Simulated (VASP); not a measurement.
# SrCuO3 (Pm-3m) in VASP: further runs

The runs below take SrCuO3 through single point, with PBEsol.

All numbers are computed with VASP 6.6.1; they aren't measurements. Logs are shortened: lines on timing, memory, paths and dates and some standing lists are left out, and cuts for length are marked.

**1. The cell of the first run**

Symmetry: Pm-3m, No. 221, cubic system. The conventional cell has a = 3.838 Å, b = 3.838 Å, c = 3.838 Å, α = 90.00°, β = 90.00°, γ = 90.00°. Within 3.6 Å of Sr (site symmetry m-3m) lie 12 O at 2.71 Å and 8 Cu at 3.32 Å. Within 2.5 Å of Cu (site symmetry m-3m) lie 6 O at 1.92 Å. O (site symmetry 4/mmm) has 2 Cu at 1.92 Å within 2.5 Å.

**2. Single point, PBEsol**

Contents of INCAR:

```
SYSTEM = SrCuO3
PREC = Accurate
ENCUT = 600
EDIFF = 1E-6
ISMEAR = 0
SIGMA = 0.25
LREAL = .False.
LASPH = .True.
NELM = 120
ALGO = Normal
ISIF = 2
LWAVE = .False.
LCHARG = .True.
GGA = PS
LELF = .True.
LVHAR = .True.
NBANDS = 28
GGA_COMPAT = .False.
```

Contents of KPOINTS:

```
Automatic mesh
0
Gamma
  7 7 7
  0 0 0
```

Contents of POSCAR:

```
SrCuO3
1.0
    3.8384000000      0.0000000000      0.0000000000
    0.0000000000      3.8384000000      0.0000000000
    0.0000000000      0.0000000000      3.8384000000
Sr Cu O
1 1 3
Direct
    0.5000000000      0.5000000000      0.5000000000
    0.0000000000      0.0000000000      0.0000000000
    0.5000000000      0.0000000000      0.0000000000
    0.0000000000      0.5000000000      0.0000000000
    0.0000000000      0.0000000000      0.5000000000
```

Potentials or basis: VASP PAW PBE potentials, release 64 (Sr_sv, Cu, O).

Command:

```console
cat potpaw_PBE.64/Sr_sv/POTCAR potpaw_PBE.64/Cu/POTCAR potpaw_PBE.64/O/POTCAR > POTCAR
mpirun -np 1 vasp_std > vasp.out
```

OUTCAR:

```text
SYSTEM = SrCuO3
   PREC = Accurate
   ENCUT = 600
   EDIFF = 1E-6
   ISMEAR = 0
   LREAL = .False.
   LASPH = .True.
   NELM = 120
   ISIF = 2
   GGA = PS

 ion  position               nearest neighbor table
   1  0.500  0.500  0.500-   3 2.71   4 2.71   5 2.71   3 2.71   4 2.71   3 2.71   5 2.71   3 2.71
                             4 2.71   5 2.71   4 2.71   5 2.71   2 3.32   2 3.32   2 3.32   2 3.32
   2  0.000  0.000  0.000-   3 1.92   4 1.92   5 1.92   5 1.92   4 1.92   3 1.92   1 3.32   1 3.32
                             1 3.32   1 3.32   1 3.32   1 3.32   1 3.32   1 3.32
   3  0.500  0.000  0.000-   2 1.92   2 1.92   1 2.71   1 2.71   1 2.71   1 2.71
   4  0.000  0.500  0.000-   2 1.92   2 1.92   1 2.71   1 2.71   1 2.71   1 2.71
   5  0.000  0.000  0.500-   2 1.92   2 1.92   1 2.71   1 2.71   1 2.71   1 2.71

  LATTYP: Found a simple cubic cell.
 ALAT       =     3.8384000000

  Lattice vectors:

 A1 = (   3.8384000000,   0.0000000000,   0.0000000000)
 A2 = (   0.0000000000,   3.8384000000,   0.0000000000)
 A3 = (   0.0000000000,   0.0000000000,   3.8384000000)

Analysis of symmetry for initial positions (statically):
=====================================================================
 Subroutine PRICEL returns:
 Original cell was already a primitive cell.

 Routine SETGRP: Setting up the symmetry group for a
 simple cubic supercell.

 Subroutine GETGRP returns: Found 48 space group operations
 (whereof 48 operations were pure point group operations)
 out of a pool of 48 trial point group operations.

The static configuration has the point symmetry O_h .

Analysis of symmetry for dynamics (positions and initial velocities):
=====================================================================
 Subroutine PRICEL returns:
 Original cell was already a primitive cell.

 Routine SETGRP: Setting up the symmetry group for a
 simple cubic supercell.

 Subroutine GETGRP returns: Found 48 space group operations
 (whereof 48 operations were pure point group operations)
 out of a pool of 48 trial point group operations.

The dynamic configuration has the point symmetry O_h .

 Subroutine INISYM returns: Found 48 space group operations
 (whereof 48 operations are pure point group operations),
 and found     1 'primitive' translations

----------------------------------------------------------------------------------------

                                     Primitive cell

  volume of cell :      56.5524

  direct lattice vectors                    reciprocal lattice vectors
     3.838400000  0.000000000  0.000000000     0.260525219  0.000000000  0.000000000
     0.000000000  3.838400000  0.000000000     0.000000000  0.260525219  0.000000000
     0.000000000  0.000000000  3.838400000     0.000000000  0.000000000  0.260525219

  length of vectors
     3.838400000  3.838400000  3.838400000     0.260525219  0.260525219  0.260525219

  position of ions in fractional coordinates (direct lattice)
     0.500000000  0.500000000  0.500000000
     0.000000000  0.000000000  0.000000000
     0.500000000  0.000000000  0.000000000
     0.000000000  0.500000000  0.000000000
     0.000000000  0.000000000  0.500000000

  ion indices of the primitive-cell ions
   primitive index   ion index
                 1           1
                 2           2
                 3           3
                 4           4
                 5           5

----------------------------------------------------------------------------------------

 KPOINTS: Automatic mesh

Automatic generation of k-mesh.
 Grid dimensions read from file:
 generate k-points for:    7    7    7

 Generating k-lattice:

  Cartesian coordinates                     Fractional coordinates (reciprocal lattice)
     0.037217888  0.000000000  0.000000000     0.142857143  0.000000000  0.000000000
     0.000000000  0.037217888  0.000000000     0.000000000  0.142857143  0.000000000
     0.000000000  0.000000000  0.037217888     0.000000000  0.000000000  0.142857143

  Length of vectors
     0.037217888  0.037217888  0.037217888

  Shift w.r.t. Gamma in fractional coordinates (k-lattice)
     0.000000000  0.000000000  0.000000000

 Subroutine IBZKPT returns following result:
 ===========================================

 Found     20 irreducible k-points:

 Following reciprocal coordinates:
            Coordinates               Weight
  0.000000  0.000000  0.000000      1.000000
  0.142857  0.000000  0.000000      6.000000
  0.285714  0.000000  0.000000      6.000000
  0.428571  0.000000  0.000000      6.000000
  0.142857  0.142857  0.000000     12.000000
  0.285714  0.142857  0.000000     24.000000
[... 12 lines left out ...]
  0.428571  0.428571  0.285714     24.000000
  0.428571  0.428571  0.428571      8.000000
   k-points           NKPTS =     20   k-points in BZ     NKDIM =     20   number of bands    NBANDS=     28
   number of dos      NEDOS =    301   number of ions     NIONS =      5
[... 37 lines left out ...]
  volume/ion in A,a.u.               =      11.31        76.33
  Fermi-wavevector in a.u.,A,eV,Ry     =   1.446370  2.733243 28.463208  2.091987
  Thomas-Fermi vector in A             =   2.564446
   LORBIT       =      0    0 simple, 1 ext, 2 COOP (PROOUT), +10 PAW based schemes
   GGA     = PS    functional components
   LHFCALC =     F    Hartree Fock is set to
   AEXX    =    0.0000 exact exchange contribution
   IVDW    =     0    specifies the selected vdW correction
   LEPSILON=     F    determine dielectric tensor
   LRPA    =     F    only Hartree local field effects (RPA)
 non-spin polarized calculation
 Gauss-broadening in eV      SIGMA  =   0.25
  energy-cutoff  :      600.00
  volume of cell :       56.55
 maximum number of plane-waves:      1899
 NGX is ok and might be reduce to    32
   NGX = 15   NGY = 15   NGZ = 15

 number of electron      38.9999999 magnetization

 Free energy of the ion-electron system (eV)
  ---------------------------------------------------
  ext. energy  EPLUGINS =         0.00000000
  ---------------------------------------------------
  free energy    TOTEN  =       -28.80005043 eV

  energy without entropy =      -28.66946603  energy(sigma->0) =      -28.73475823

 E-fermi :   3.0522     XC(G=0): -11.6964

 val. band max:        3.0316976014   @ k =   0.4286   0.2857   0.1429
 cond. band min:       3.0588584954   @ k =   0.4286   0.4286   0.0000
 fundamental gap:      0.0271608940
 Fermi energy:         3.0521839508

 k-point     1 :       0.0000    0.0000    0.0000
  band No.  band energies     occupation
      1     -28.8568      2.00000
      2     -14.8502      2.00000
      3     -13.1360      2.00000
      4     -13.1360      2.00000
      5     -10.8970      2.00000
      6     -10.8970      2.00000
[... 20 lines left out ...]
     27      11.6531      0.00000
     28      12.6324      0.00000

 k-point     2 :       0.1429    0.0000    0.0000
  band No.  band energies     occupation
      1     -28.8508      2.00000
      2     -14.8356      2.00000
      3     -13.2420      2.00000
      4     -13.1274      2.00000
      5     -10.8825      2.00000
      6     -10.8825      2.00000
[... 20 lines left out ...]
     27      11.9493      0.00000
     28      12.9936      0.00000

 k-point     3 :       0.2857    0.0000    0.0000
  band No.  band energies     occupation
      1     -28.8373      2.00000
      2     -14.8186      2.00000
      3     -13.4176      2.00000
      4     -13.1080      2.00000
      5     -10.8497      2.00000
      6     -10.8497      2.00000
[... 20 lines left out ...]
     27      12.6400      0.00000
     28      13.9351      0.00000

 k-point     4 :       0.4286    0.0000    0.0000
  band No.  band energies     occupation
      1     -28.8264      2.00000
      2     -14.8245      2.00000
      3     -13.5056      2.00000
      4     -13.0923      2.00000
      5     -10.8230      2.00000
      6     -10.8230      2.00000
[... 454 lines left out ...]
     27      15.1266      0.00000
     28      15.6568      0.00000

 k-point    19 :       0.4286    0.4286    0.2857
  band No.  band energies     occupation
      1     -28.7853      2.00000
      2     -13.8639      2.00000
      3     -13.6176      2.00000
      4     -13.4601      2.00000
      5     -11.0668      2.00000
      6     -10.9479      2.00000
[... 20 lines left out ...]
     27      14.9571      0.00000
     28      16.5445      0.00000

 k-point    20 :       0.4286    0.4286    0.4286
  band No.  band energies     occupation
      1     -28.7770      2.00000
      2     -13.6394      2.00000
      3     -13.4782      2.00000
      4     -13.4782      2.00000
      5     -11.1600      2.00000
      6     -11.1600      2.00000
[... 20 lines left out ...]
     27      14.5535      0.00000
     28      17.3227      0.00000

------------------------ aborting loop because EDIFF is reached ----------------------------------------

  FORCE on cell =-STRESS in cart. coord.  units (eV):
  Direction    XX          YY          ZZ          XY          YZ          ZX
  --------------------------------------------------------------------------------------
  -------------------------------------------------------------------------------------
  Total       -0.3417926     -0.3417926     -0.3417926      0.0000000     -0.0000000      0.0000000
  in kB       -9.6832799     -9.6832799     -9.6832799      0.0000000     -0.0000000      0.0000000
  external PRESSURE =      -9.6832799 kB  Pullay stress =       0.0000000 kB

 VOLUME and BASIS-vectors are now :
 -----------------------------------------------------------------------------
  energy-cutoff  :      600.00
  volume of cell :       56.55
      direct lattice vectors                 reciprocal lattice vectors
     3.838400000  0.000000000  0.000000000     0.260525219  0.000000000  0.000000000
     0.000000000  3.838400000  0.000000000     0.000000000  0.260525219  0.000000000
     0.000000000  0.000000000  3.838400000     0.000000000  0.000000000  0.260525219

 POSITION                                       TOTAL-FORCE (eV/Angst)
 -----------------------------------------------------------------------------------
      1.91920      1.91920      1.91920         0.000000      0.000000      0.000000
      0.00000      0.00000      0.00000         0.000000      0.000000      0.000000
      1.91920      0.00000      0.00000         0.000000      0.000000      0.000000
      0.00000      1.91920      0.00000         0.000000      0.000000      0.000000
      0.00000      0.00000      1.91920         0.000000      0.000000      0.000000
 -----------------------------------------------------------------------------------
    total drift:                                0.000000      0.000000     -0.000000

  FREE ENERGIE OF THE ION-ELECTRON SYSTEM (eV)
  ---------------------------------------------------
  free  energy   TOTEN  =       -28.8000504345 eV

  energy  without entropy=      -28.6694660252  energy(sigma->0) =      -28.73475823
```

Wall time 54 s (1 thread of Intel Xeon 8259CL, shared host); peak memory 0.2 GiB.

Results:

```
Free energy            : -28.8001 eV
Pressure               : -1.0 GPa
Band gap on the k mesh : zero (an odd number of electrons rules out a gap without spin polarisation)
```

Levels at points of the mesh, in eV from the Fermi level:
```tsv
k point	band 17	band 18	band 19	band 20	band 21	band 22	band 23	band 24
(0.00, 0.00, 0.00)	-0.98	-0.98	-0.34	-0.34	-0.34	5.95	5.95	6.65
```

Caveat: the PAW data sets were made with another functional, which shifts forces and pressure a little; an odd number of electrons without spin polarisation forces a metal; a magnetic or distorted state may lie lower; semilocal functionals often make such compounds metallic where correlation or magnetic order opens a gap, which also shifts bond lengths.

**3. Single point, PBEsol**

Contents of INCAR:

```
  PREC = Accurate
  ENCUT = 600
  EDIFF = 1E-6
  ISMEAR = 0
  SIGMA = 0.15
  LREAL = F
  LASPH = T
  NELM = 120
  ALGO = Normal
  ISIF = 2
  LWAVE = F
  LCHARG = T
  GGA = PS
  LELF = T
  LVHAR = T
  NBANDS = 28
  GGA_COMPAT = F
```

Contents of KPOINTS:

```
Automatic mesh
0
Gamma
  7 7 7
```

POSCAR is that of step 2.

Potentials or basis: VASP PAW PBE potentials, release 64 (Sr_sv, Cu, O).

Command:

```console
cat potpaw_PBE.64/Sr_sv/POTCAR potpaw_PBE.64/Cu/POTCAR potpaw_PBE.64/O/POTCAR > POTCAR
mpirun -np 1 vasp_std > vasp.out
```

Run time: 80 s. Hardware: 1 thread of Intel Xeon 8259CL, shared host; peak memory 0.2 GiB.

It converged, with:

```yaml
Free_energy: -28.7546 eV
Pressure: -1.1 GPa
Band_gap_on_the_k_mesh: zero (an odd number of electrons rules out a gap without spin polarisation)
```

Levels at points of the mesh, in eV from the Fermi level:
```tsv
k point	band 18	band 19	band 20	band 21	band 22	band 23
(0.00, 0.00, 0.00)	-0.97	-0.33	-0.33	-0.33	5.96	5.96
```

Caveat: the PAW data sets were made with another functional, which shifts forces and pressure a little; an odd number of electrons without spin polarisation forces a metal; a magnetic or distorted state may lie lower; semilocal functionals often make such compounds metallic where correlation or magnetic order opens a gap, which also shifts bond lengths.

**4. Single point, PBEsol**

Contents of INCAR:

```
SYSTEM = SrCuO3
PREC = Accurate ; ENCUT = 600
EDIFF = 1E-6 ; ISMEAR = 0
SIGMA = 0.1 ; LREAL = .FALSE.
LASPH = .TRUE. ; NELM = 120
ALGO = Normal ; ISIF = 2
LWAVE = .FALSE. ; LCHARG = .FALSE.
GGA = PS ; NBANDS = 28
GGA_COMPAT = .FALSE.
```

Contents of KPOINTS:

```
Automatic mesh
0
G
  7 7 7
  0 0 0
```

POSCAR is that of step 3.

Command:

```console
cat potpaw_PBE.64/Sr_sv/POTCAR potpaw_PBE.64/Cu/POTCAR potpaw_PBE.64/O/POTCAR > POTCAR
mpirun -np 1 vasp_std > vasp.out
```

It took 81 s on 1 thread of Intel Xeon 8259CL, shared host; peak memory 0.2 GiB.

The run converged. Its results:

- Free energy: -28.7377 eV
- Pressure: -1.1 GPa
- Band gap on the k mesh: zero (an odd number of electrons rules out a gap without spin polarisation)

Levels at points of the mesh, in eV from the Fermi level:
```tsv
k point	band 18	band 19	band 20	band 21	band 22	band 23
(0.00, 0.00, 0.00)	-0.97	-0.33	-0.33	-0.33	5.96	5.96
```

Caveat: the PAW data sets were made with another functional, which shifts forces and pressure a little; an odd number of electrons without spin polarisation forces a metal; a magnetic or distorted state may lie lower; semilocal functionals often make such compounds metallic where correlation or magnetic order opens a gap, which also shifts bond lengths. With open d or f shells a metallic result of PBEsol can be an artefact of self-interaction; +U or a hybrid may open a gap.

**5. Single point, PBEsol**

Contents of INCAR:

```
ALGO = Normal
EDIFF = 1E-6
ENCUT = 600
GGA = PS
GGA_COMPAT = F
ISIF = 2
ISMEAR = 0
LASPH = T
LCHARG = F
LREAL = F
LWAVE = F
NBANDS = 28
NELM = 120
PREC = Accurate
SIGMA = 0.05
```

Contents of KPOINTS:

```
k-points
0
Gamma
  7 7 7
```

POSCAR is that of step 4.

Command:

```console
cat potpaw_PBE.64/Sr_sv/POTCAR potpaw_PBE.64/Cu/POTCAR potpaw_PBE.64/O/POTCAR > POTCAR
mpirun -np 1 vasp_std > vasp.out
```

Wall time 82 s (1 thread of Intel Xeon 8259CL, shared host); peak memory 0.2 GiB.

Results (log left out):

- Free energy: -28.7254 eV
- Pressure: -1.1 GPa
- Band gap on the k mesh: zero (an odd number of electrons rules out a gap without spin polarisation)

Levels at points of the mesh, in eV from the Fermi level:
| k point | band 18 | band 19 | band 20 | band 21 | band 22 | band 23 |
| --- | --- | --- | --- | --- | --- | --- |
| (0.00, 0.00, 0.00) | -0.98 | -0.34 | -0.34 | -0.34 | 5.95 | 5.95 |

Caveat: the PAW data sets were made with another functional, which shifts forces and pressure a little; an odd number of electrons without spin polarisation forces a metal; a magnetic or distorted state may lie lower; semilocal functionals often make such compounds metallic where correlation or magnetic order opens a gap, which also shifts bond lengths. With open d or f shells a metallic result of PBEsol can be an artefact of self-interaction; +U or a hybrid may open a gap.

**6. Single point, PBEsol**

Contents of INCAR:

```
SYSTEM = SrCuO3
ALGO     = Normal         ! electronic algorithm
EDIFF    = 1E-6           ! SCF threshold, eV
ENCUT    = 600            ! plane-wave cutoff, eV
GGA      = PS             ! functional
GGA_COMPAT= .False.      
ISIF     = 2              ! what is computed and relaxed
ISMEAR   = 0              ! smearing method
LASPH    = .True.         ! aspherical terms in the spheres
LCHARG   = .False.        ! write CHGCAR
LREAL    = .False.        ! projectors in reciprocal space
LWAVE    = .False.        ! write WAVECAR
NBANDS   = 28             ! bands
NELM     = 120            ! most SCF steps
PREC     = Accurate       ! precision mode
SIGMA    = 0.025          ! smearing width, eV
```

Contents of KPOINTS:

```
k-points
0
Gamma
  7 7 7
  0 0 0
```

POSCAR is that of step 5.

Potentials or basis: VASP PAW PBE potentials, release 64 (Sr_sv, Cu, O).

Command:

```console
cat potpaw_PBE.64/Sr_sv/POTCAR potpaw_PBE.64/Cu/POTCAR potpaw_PBE.64/O/POTCAR > POTCAR
mpirun -np 1 vasp_std > vasp.out
```

Run time: 91 s. Hardware: 1 thread of Intel Xeon 8259CL, shared host; peak memory 0.2 GiB.

It converged, with:

| Property | Result |
| --- | --- |
| Free energy | -28.7211 eV |
| Pressure | -1.0 GPa |
| Band gap on the k mesh | zero (an odd number of electrons rules out a gap without spin polarisation) |

Levels at points of the mesh, in eV from the Fermi level:
| k point | band 17 | band 18 | band 19 | band 20 | band 21 | band 22 | band 23 | band 24 |
| --- | --- | --- | --- | --- | --- | --- | --- | --- |
| (0.00, 0.00, 0.00) | -0.99 | -0.99 | -0.34 | -0.34 | -0.34 | 5.95 | 5.95 | 6.65 |

Caveat: the PAW data sets were made with another functional, which shifts forces and pressure a little; an odd number of electrons without spin polarisation forces a metal; a magnetic or distorted state may lie lower; semilocal functionals often make such compounds metallic where correlation or magnetic order opens a gap, which also shifts bond lengths. With open d or f shells a metallic result of PBEsol can be an artefact of self-interaction; +U or a hybrid may open a gap.

**7. Overview**

```tsv
smearing	gap on the mesh (eV)	pressure (GPa)
gaussian 0.25 eV	none	-1.0
gaussian 0.15 eV	none	-1.1
gaussian 0.1 eV	none	-1.1
gaussian 0.05 eV	none	-1.1
gaussian 0.025 eV	none	-1.0
```

Alike in all rows: task single point; level PBEsol; potentials or basis VASP PAW PBE potentials, release 64 (Sr_sv, Cu, O); no spin polarisation; cell as given; k mesh 7 × 7 × 7; cutoff (eV) 600.

Caveats: the PAW data sets were made with another functional, which shifts forces and pressure a little; an odd number of electrons without spin polarisation forces a metal; a magnetic or distorted state may lie lower; semilocal functionals often make such compounds metallic where correlation or magnetic order opens a gap, which also shifts bond lengths.

Total energies depend on the potentials used, so only differences within one code and one set of settings carry meaning.
